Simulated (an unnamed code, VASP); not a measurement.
## Cross-check of Si55Ge6 (amorphous Si0.9Ge0.1) between VASP and the unnamed code

Wanted: the spread between two codes on one cell, functional and k mesh. Of the first pair: The structure shown is the start of the unnamed-code relaxation below; VASP solves that cell, so the two are compared at the walk's first step.

Program: the unnamed code. Level of theory: plane waves, with VASP 6.6.1 beside it; revPBE. Results are calculated unless marked as measured.

### 1. Starting point

The cell holds 122 atoms: 110 Si and 12 Ge. Cell: a = 13.617 Å, b = 13.617 Å, c = 13.617 Å, α = 90.0°, β = 90.0°, γ = 90.0°. As first built, before any earlier steps moved the atoms or strained the cell (in the runner's words): 122 atoms (110 Si, 12 Ge) placed at random at 2.6 g/cm^3, melted at 3500 K for 10 ps at fixed volume with the Tersoff potential (Tersoff, Phys. Rev. B 39, 5566 (1989)). Quenched from 3100 K to 500 K at 200 K/ps and fixed volume, annealed at 1200 K for 50 ps, held 5 ps.

### 2. The unnamed code: relaxation, revPBE

The unnamed code runs on its PAW soft_1 files.

The two programs are compared at the cell with which this relaxation starts, whose forces are those of its first step.

input.yaml

```yaml
crystal:
  lattice:
    - [13.6169, 0.0, 0.0]
    - [0.0, 13.6169, 0.0]
    - [0.0, 0.0, 13.6169]
  atoms:
    - { symbol: Si, position: [0.602, 0.54251, 0.06878] }
    - { symbol: Si, position: [0.97, 0.29914, 0.23991] }
    - { symbol: Si, position: [0.51134, 0.74648, 0.51514] }
    - { symbol: Si, position: [0.25599, 0.75685, 0.62712] }
    - { symbol: Si, position: [0.6681, 0.44258, 0.62138] }
    - { symbol: Si, position: [0.57047, 0.91002, 0.34031] }
    - { symbol: Si, position: [0.18108, 0.62588, 0.31438] }
    - { symbol: Si, position: [0.50468, 0.94757, 0.70916] }
    - { symbol: Si, position: [0.26598, 0.77107, 0.35026] }
    - { symbol: Si, position: [0.29352, 0.56964, 0.19327] }
    - { symbol: Si, position: [0.43104, 0.71811, 0.3605] }
    - { symbol: Si, position: [0.73495, 0.59528, 0.59759] }
    - { symbol: Si, position: [0.11549, 0.0661, 0.36804] }
    - { symbol: Si, position: [0.64997, 0.8935, 0.13296] }
    - { symbol: Si, position: [0.72329, 0.87013, 0.57977] }
    - { symbol: Si, position: [0.96108, 0.68755, 0.46491] }
    - { symbol: Si, position: [0.42999, 0.53914, 0.29668] }
    - { symbol: Si, position: [0.29878, 0.20879, 0.01199] }
    - { symbol: Si, position: [0.41578, 0.37175, 0.22454] }
    - { symbol: Si, position: [0.1595, 0.2317, 0.58953] }
    - { symbol: Si, position: [0.00081, 0.57791, 0.33889] }
    - { symbol: Si, position: [0.4807, 0.71827, 0.83022] }
    - { symbol: Si, position: [0.72925, 0.59132, 0.81797] }
    - { symbol: Si, position: [0.71161, 0.74186, 0.71238] }
    - { symbol: Si, position: [0.19512, 0.01428, 0.93644] }
    - { symbol: Si, position: [0.97269, 0.65328, 0.74904] }
    - { symbol: Si, position: [0.42254, 0.24465, 0.69825] }
    - { symbol: Si, position: [0.8925, 0.06093, 0.04102] }
    - { symbol: Si, position: [0.96571, 0.61587, 0.17386] }
    - { symbol: Si, position: [0.41567, 0.09075, 0.93907] }
[... 86 atom lines left out ...]
    - { symbol: Ge, position: [0.83254, 0.28813, 0.95776] }
    - { symbol: Ge, position: [0.95548, 0.87013, 0.46438] }
    - { symbol: Ge, position: [0.8613, 0.9737, 0.57651] }
    - { symbol: Ge, position: [0.03975, 0.87406, 0.17787] }
    - { symbol: Ge, position: [0.81477, 0.30053, 0.46971] }
    - { symbol: Ge, position: [0.14591, 0.2937, 0.19834] }
kpoints:
  mp_grid: { grid: [1, 1, 1] }
hamiltonian:
  xc: revpbe
  pseudopotentials: { kind: paw, paw: { folder: soft_1 } }
scf:
  occupations: { method: gaussian, width: 0.025 }
output:
  forces: true
relax:
  f_tol: 0.05
  max_steps: 150
  cell: {}
```

Launch:

```bash
dft run input.yaml --threads 4 --pin off --max-ram 8192MiB --backend cpu --events-out ev --progress --plain --runs-dir out
```

Numbers of over 12 decimals in the logs are rounded to 6 here.

The program printed:

```text
Engine: dft, aarch64-unknown-linux-gnu
Pseudopotentials: kind: paw
Pseudopotential: Si, paw, valence charge 4, recommended cutoff 420 eV (normal), soft_1/Si.paw
Pseudopotential: Ge, paw, valence charge 14, recommended cutoff 420 eV (normal), soft_1/Ge.paw
Functional definition: revPBE
  parameter kappa = 1.245
  parameter beta = 0.066725
  exchange = pbe_x(kappa = kappa, mu = beta*pi^2/3)
  correlation = pbe_c(beta = beta)
Crystal: 122 atoms, lattice volume = 2524.845 Å³
Basis set: ecut = 420 eV, 49317 PW (Γ), exchange–correlation on 192×192×192 points (8 copies of the dense FFT grid, shifted against one another)
Bands: 426, of which v1, the nominal top of the filled ones, is band 304 counted from 1 (303 counted from 0)
Symmetry: 1 space group operations
Space group: P1 (ITA 1), of the structure as read, at distance tolerance 1.4e-4 Å
k-points: 1
Non-local potential: Si, projectors of the file, l = 0: 2, l = 1: 2, l = 2: 1
Non-local potential: Ge, projectors of the file, l = 0: 2, l = 1: 2, l = 2: 3, l = 3: 1
PAW form: soft (Blöchl's): semilocal exchange-correlation on the pseudo side does not see the compensation charge
PAW frozen core: Si, regenerated for the run's functional, and the local potential with it (the file was generated under x = pbe(κ = 0.804, μ = 0.219515), c = pbe(β = 0.066725))
PAW frozen core: Ge, regenerated for the run's functional, and the local potential with it (the file was generated under x = pbe(κ = 0.804, μ = 0.219515), c = pbe(β = 0.066725))
PAW one-centre angular grid: Si, 110 points (default); XC on 64 Gauss nodes
PAW one-centre angular grid: Ge, 590 points (default); XC on 64 Gauss nodes
Initial density: superposition of atomic densities (chi_scale 0.1, normalization cell, long waves kept (reshape's long-wave potential 0.22 eV rms))
Initial wavefunctions: pseudopotential atomic-orbital guess
Functional: x = revpbe(κ = 1.245, μ = 0.219515), c = pbe(β = 0.066725)
SCF iter   1: F=—  HF=-121741.924539 eV  |F-HF|=—  |Δ(HF+E_count)|=         —  Δρ=3.99e-2  dr2=7.35e1  ethr=3.10e-3  ⟨swp⟩=6.0  Hψ=1901  notcnv=0  defer=80
preconditioner: auto → Resta (q_TF=auto, 2.152 Å⁻¹)  ε∞=5.6  [insulator: Δε(μ)=0.042 eV  Ē_g=7.577 eV  σ=0.025 eV  W_gap=0.77  n_scr=436 (ndim 8)  ℏωp=16.3 eV  f_vac=0.000  D(μ)=45.39/eV (n_scr^D=250)  ε∞_Penn≈5.6]
SCF iter   2: F=—  HF=-121733.501253 eV  |F-HF|=—  |Δ(HF+E_count)|=    8.42e0  Δρ=2.31e-2  dr2=1.58e1  ethr=3.10e-3  ⟨swp⟩=2.0  Hψ=498  notcnv=0  defer=113
SCF iter   3: F=—  HF=-121730.877325 eV  |F-HF|=—  |Δ(HF+E_count)|=    2.62e0  Δρ=5.11e-3  dr2=2.90e0  ethr=2.60e-3  ⟨swp⟩=3.0  Hψ=621  notcnv=0  defer=113
SCF iter   4: F=—  HF=-121730.738984 eV  |F-HF|=—  |Δ(HF+E_count)|=   1.38e-1  Δρ=1.87e-3  dr2=3.12e-1  ethr=4.78e-4  ⟨swp⟩=2.0  Hψ=626  notcnv=0  defer=113
SCF iter   5: F=—  HF=-121730.793177 eV  |F-HF|=—  |Δ(HF+E_count)|=   5.42e-2  Δρ=7.26e-4  dr2=4.28e-2  ethr=5.13e-5  ⟨swp⟩=2.0  Hψ=626  notcnv=0  defer=113
SCF iter   6: F=—  HF=-121730.820916 eV  |F-HF|=—  |Δ(HF+E_count)|=   2.77e-2  Δρ=3.22e-4  dr2=1.23e-2  ethr=7.04e-6  ⟨swp⟩=2.0  Hψ=624  notcnv=0  defer=113
SCF iter   7: F=—  HF=-121730.828174 eV  |F-HF|=—  |Δ(HF+E_count)|=   7.26e-3  Δρ=1.59e-4  dr2=3.72e-3  ethr=2.02e-6  ⟨swp⟩=2.0  Hψ=618  notcnv=0  defer=113
SCF iter   8: F=—  HF=-121730.829481 eV  |F-HF|=—  |Δ(HF+E_count)|=   1.31e-3  Δρ=5.37e-5  dr2=3.10e-4  ethr=6.12e-7  ⟨swp⟩=2.0  Hψ=618  notcnv=0  defer=113
SCF iter   9: F=—  HF=-121730.829892 eV  |F-HF|=—  |Δ(HF+E_count)|=   4.11e-4  Δρ=2.35e-5  dr2=6.22e-5  ethr=5.09e-8  ⟨swp⟩=2.0  Hψ=591  notcnv=0  defer=113
SCF iter  10: F=—  HF=-121730.829945 eV  |F-HF|=—  |Δ(HF+E_count)|=   5.30e-5  Δρ=1.23e-5  dr2=2.01e-5  ethr=1.02e-8  ⟨swp⟩=2.0  Hψ=732  notcnv=0  defer=113
SCF iter  11: F=—  HF=-121730.829957 eV  |F-HF|=—  |Δ(HF+E_count)|=   1.23e-5  Δρ=4.50e-6  dr2=2.25e-6  ethr=3.31e-9  ⟨swp⟩=2.0  Hψ=618  notcnv=0  defer=113
SCF iter  12: F=—  HF=-121730.829960 eV  |F-HF|=—  |Δ(HF+E_count)|=   2.43e-6  Δρ=1.85e-6  dr2=2.88e-7  ethr=3.70e-10  ⟨swp⟩=3.0  Hψ=615  notcnv=0  defer=113
SCF iter  13: F=-121730.829960 eV  HF=-121730.829960 eV  |F-HF|=9.81e-9  |Δ(HF+E_count)|=   3.75e-7  Δρ=9.41e-7  dr2=6.86e-8  ethr=1.64e-11  ⟨swp⟩=5.0  Hψ=1300  notcnv=0
SCF 1 converged in 13 iterations: F = -121730.829960 eV  dr2 = 6.86e-8
  greatest PAW one-centre occupation: 0.998 electrons in one spin orbital (limit 2), on the Ge atom at site 120 (counted from 0), in its partial waves of l = 2
relax step   1: F+E_penalty+E_count = -121730.82995994 eV  Δ(F+E_penalty+E_count) = +0.000e0 eV  max|allowed force component| = 1.825e0 eV/Å  Δτ_max = 0.0000 Å  P = +0.246 GPa  Ω = 2524.845 Å³  (13 SCF iters, dr2 threshold 1.00e-7 eV, accepted)
Crystal: 122 atoms, lattice volume = 2519.132 Å³
[...]
- { symbol: Si, position: [0.426152, 0.525199, 0.299212] }
    - { symbol: Si, position: [0.308680, 0.204521, -0.00251436] }
    - { symbol: Si, position: [0.413849, 0.358246, 0.227430] }
    - { symbol: Si, position: [0.153255, 0.243627, 0.563906] }
    - { symbol: Si, position: [-0.00844185, 0.599326, 0.313507] }
    - { symbol: Si, position: [0.459620, 0.716041, 0.831131] }
    - { symbol: Si, position: [0.721896, 0.593566, 0.799516] }
    - { symbol: Si, position: [0.706186, 0.766480, 0.746325] }
    - { symbol: Si, position: [0.187934, 0.00554307, 0.915035] }
    - { symbol: Si, position: [0.968022, 0.664249, 0.741972] }
    - { symbol: Si, position: [0.420783, 0.246096, 0.702707] }
    - { symbol: Si, position: [0.919464, 0.094189, 0.060005] }
    - { symbol: Si, position: [0.923839, 0.651240, 0.152469] }
    - { symbol: Si, position: [0.422381, 0.079831, 0.961279] }
    - { symbol: Si, position: [0.346132, 0.941845, 0.702624] }
    - { symbol: Si, position: [0.566282, 0.955628, 0.585965] }
    - { symbol: Si, position: [0.257960, 0.431345, 0.400427] }
    - { symbol: Si, position: [0.218670, 0.516906, 0.680535] }
    - { symbol: Si, position: [0.157702, 0.651170, -0.00368976] }
    - { symbol: Si, position: [0.718949, 0.155573, 0.430142] }
    - { symbol: Si, position: [0.865047, 0.051318, 0.224045] }
    - { symbol: Si, position: [0.163893, 0.756646, 0.858939] }
    - { symbol: Si, position: [0.626525, 0.111144, 0.570413] }
    - { symbol: Si, position: [0.260516, 0.857177, 0.486269] }
[...]
- { symbol: Si, position: [0.934630, 0.441871, 0.367304] }
    - { symbol: Si, position: [0.566775, 0.285065, 0.212372] }
    - { symbol: Si, position: [0.827540, 0.144579, 0.919870] }
    - { symbol: Si, position: [0.078889, 0.720771, 0.128750] }
    - { symbol: Si, position: [0.898499, 0.544968, 0.853409] }
    - { symbol: Si, position: [0.252711, 0.213624, 0.707619] }
    - { symbol: Si, position: [0.618121, 0.446339, 0.788905] }
    - { symbol: Si, position: [0.655341, 0.803668, 0.438583] }
    - { symbol: Ge, position: [0.896681, 0.880422, 0.264237] }
    - { symbol: Ge, position: [0.149981, 0.422235, 0.543908] }
    - { symbol: Ge, position: [0.905522, 0.597900, 0.587217] }
    - { symbol: Ge, position: [0.867823, 0.800855, 0.806392] }
    - { symbol: Ge, position: [0.584113, 0.841659, 0.850709] }
    - { symbol: Ge, position: [0.088190, 0.021833, 0.639054] }
    - { symbol: Ge, position: [0.830524, 0.312828, 0.946524] }
    - { symbol: Ge, position: [0.968711, 0.859997, 0.441244] }
    - { symbol: Ge, position: [0.866056, 0.944481, 0.562511] }
    - { symbol: Ge, position: [0.048950, 0.883891, 0.157619] }
    - { symbol: Ge, position: [0.832181, 0.299143, 0.465695] }
    - { symbol: Ge, position: [0.121260, 0.306252, 0.196308] }
```

Elapsed: 19 min, on 4 threads of Arm Neoverse V1, shared host; peak memory 3 GiB.

The column dr2 measures how far the density is from self-consistency, as an energy; F and HF (Harris–Foulkes) agree once it is small.

### 3. VASP: single point, revPBE, start cell, pair 1

The same cell, functional, mesh and smearing now go to VASP, with its own data sets.

Lines of VASP's logs that name or quote its potential files are left out.

INCAR

```
SYSTEM = Si55Ge6
PREC = Accurate
ENCUT = 410
EDIFF = 1E-06
NELM = 120
ISMEAR = 0
SIGMA = 0.025
LREAL = Auto
ALGO = Normal
GGA = RE
NBANDS = 400
LORBIT = 11
LWAVE = .FALSE.
LCHARG = .FALSE.
ISIF = 2
LASPH = .TRUE.
GGA_COMPAT = .FALSE.
EFERMI = MIDGAP
NCORE = 4
```

POSCAR

```
Si55Ge6
1.0
   13.6169000000      0.0000000000      0.0000000000
    0.0000000000     13.6169000000      0.0000000000
    0.0000000000      0.0000000000     13.6169000000
Si Ge
110 12
Direct
    0.6020019241      0.5425096755      0.0687821751
    0.9700005141      0.2991429767      0.2399077617
    0.5113425229      0.7464768046      0.5151392755
    0.2559907174      0.7568536157      0.6271177728
    0.6681036065      0.4425823792      0.6213822529
    0.5704675807      0.9100235736      0.3403124059
    0.1810764565      0.6258766680      0.3143813937
    0.5046816823      0.9475725018      0.7091628785
    0.2659783064      0.7710712424      0.3502632758
    0.2935176141      0.5696377296      0.1932671900
    0.4310379014      0.7181076456      0.3605005545
    0.7349470144      0.5952823330      0.5975882910
    0.1154888411      0.0661016825      0.3680426529
    0.6499717263      0.8934999890      0.1329597779
    0.7232923793      0.8701319684      0.5797721948
    0.9610777783      0.6875500297      0.4649075781
    0.4299877358      0.5391388642      0.2966827986
    0.2987831298      0.2087920158      0.0119924506
    0.4157774530      0.3717512797      0.2245371560
    0.1595003268      0.2316973761      0.5895321255
    0.0008078197      0.5779068657      0.3388877057
    0.4806967812      0.7182692096      0.8302183316
    0.7292482136      0.5913166727      0.8179688475
    0.7116083690      0.7418575447      0.7123794696
    0.1951178315      0.0142763771      0.9364392777
    0.9726883505      0.6532764432      0.7490397961
    0.4225411070      0.2446518664      0.6982499688
    0.8925012301      0.0609316364      0.0410225529
    0.9657117259      0.6158670476      0.1738574859
    0.4156672958      0.0907475270      0.9390683636
[... 86 atom lines left out ...]
    0.8325389773      0.2881272536      0.9577583738
    0.9554817910      0.8701319684      0.4643788234
    0.8612973584      0.9737017970      0.5765115408
    0.0397520728      0.8740609096      0.1778672091
    0.8147669440      0.3005309579      0.4697104334
    0.1459069245      0.2937012095      0.1983417665
```

KPOINTS

```
Automatic mesh
0
Gamma
1 1 1
0 0 0
```

The projector-augmented-wave data sets are Si and Ge_d (PBE family, release 64).

Launch:

```bash
mpirun -np 16 vasp_gam
```

The program printed:

```text
[banner, memory and clock lines left out]
running   16 mpi-ranks, on    1 nodes
[...]
|                                                                             |
|               ----> ADVICE to this user running VASP <----                  |
|                                                                             |
|     You enforced a specific xc type in the INCAR file but a different       |
|     [... a line on the potential file left out ...]
|     I HOPE YOU KNOW WHAT YOU ARE DOING!                                     |
|                                                                             |

 LDA part: xc-table for (Slater+PW92), standard interpolation
 POSCAR, INCAR and KPOINTS ok, starting setup
[...]
entering main loop
       N       E                     dE             d eps       ncg     rms          rms(c)
DAV:   1     0.806134659362E+04    0.80613E+04   -0.18106E+05   808   0.182E+03
DAV:   2     0.116563199956E+04   -0.68957E+04   -0.65996E+04   800   0.466E+02
DAV:   3    -0.387063321978E+03   -0.15527E+04   -0.14213E+04   960   0.180E+02
DAV:   4    -0.582691283664E+03   -0.19563E+03   -0.18511E+03  1056   0.655E+01
[...]
DAV:  19    -0.582606587381E+03   -0.49502E-05   -0.51425E-06   864   0.381E-03    0.260E-03
DAV:  20    -0.582606589066E+03   -0.16849E-05   -0.17750E-06   648   0.239E-03    0.130E-03
DAV:  21    -0.582606589565E+03   -0.49909E-06   -0.85608E-07   600   0.159E-03
   1 F= -.58260659E+03 E0= -.58259373E+03  d E =-.257276E-01
```

(Part 1 of 2 ends here.)

[Lines on the potential files, build, host, timing and source positions are cut from VASP's logs without a mark.]

[Logs are printed without paths, hosts, clocks, repeated set-up lines and the standing remarks that a program may print on its own settings, such as how far it seeks lower states.]

[Hosts, paths, dates, database ids (printed as entryN), source tags and the programs' standing remarks are cut or masked in the printed files.]

[VASP runs that did not converge can be left out without a line of their own.]
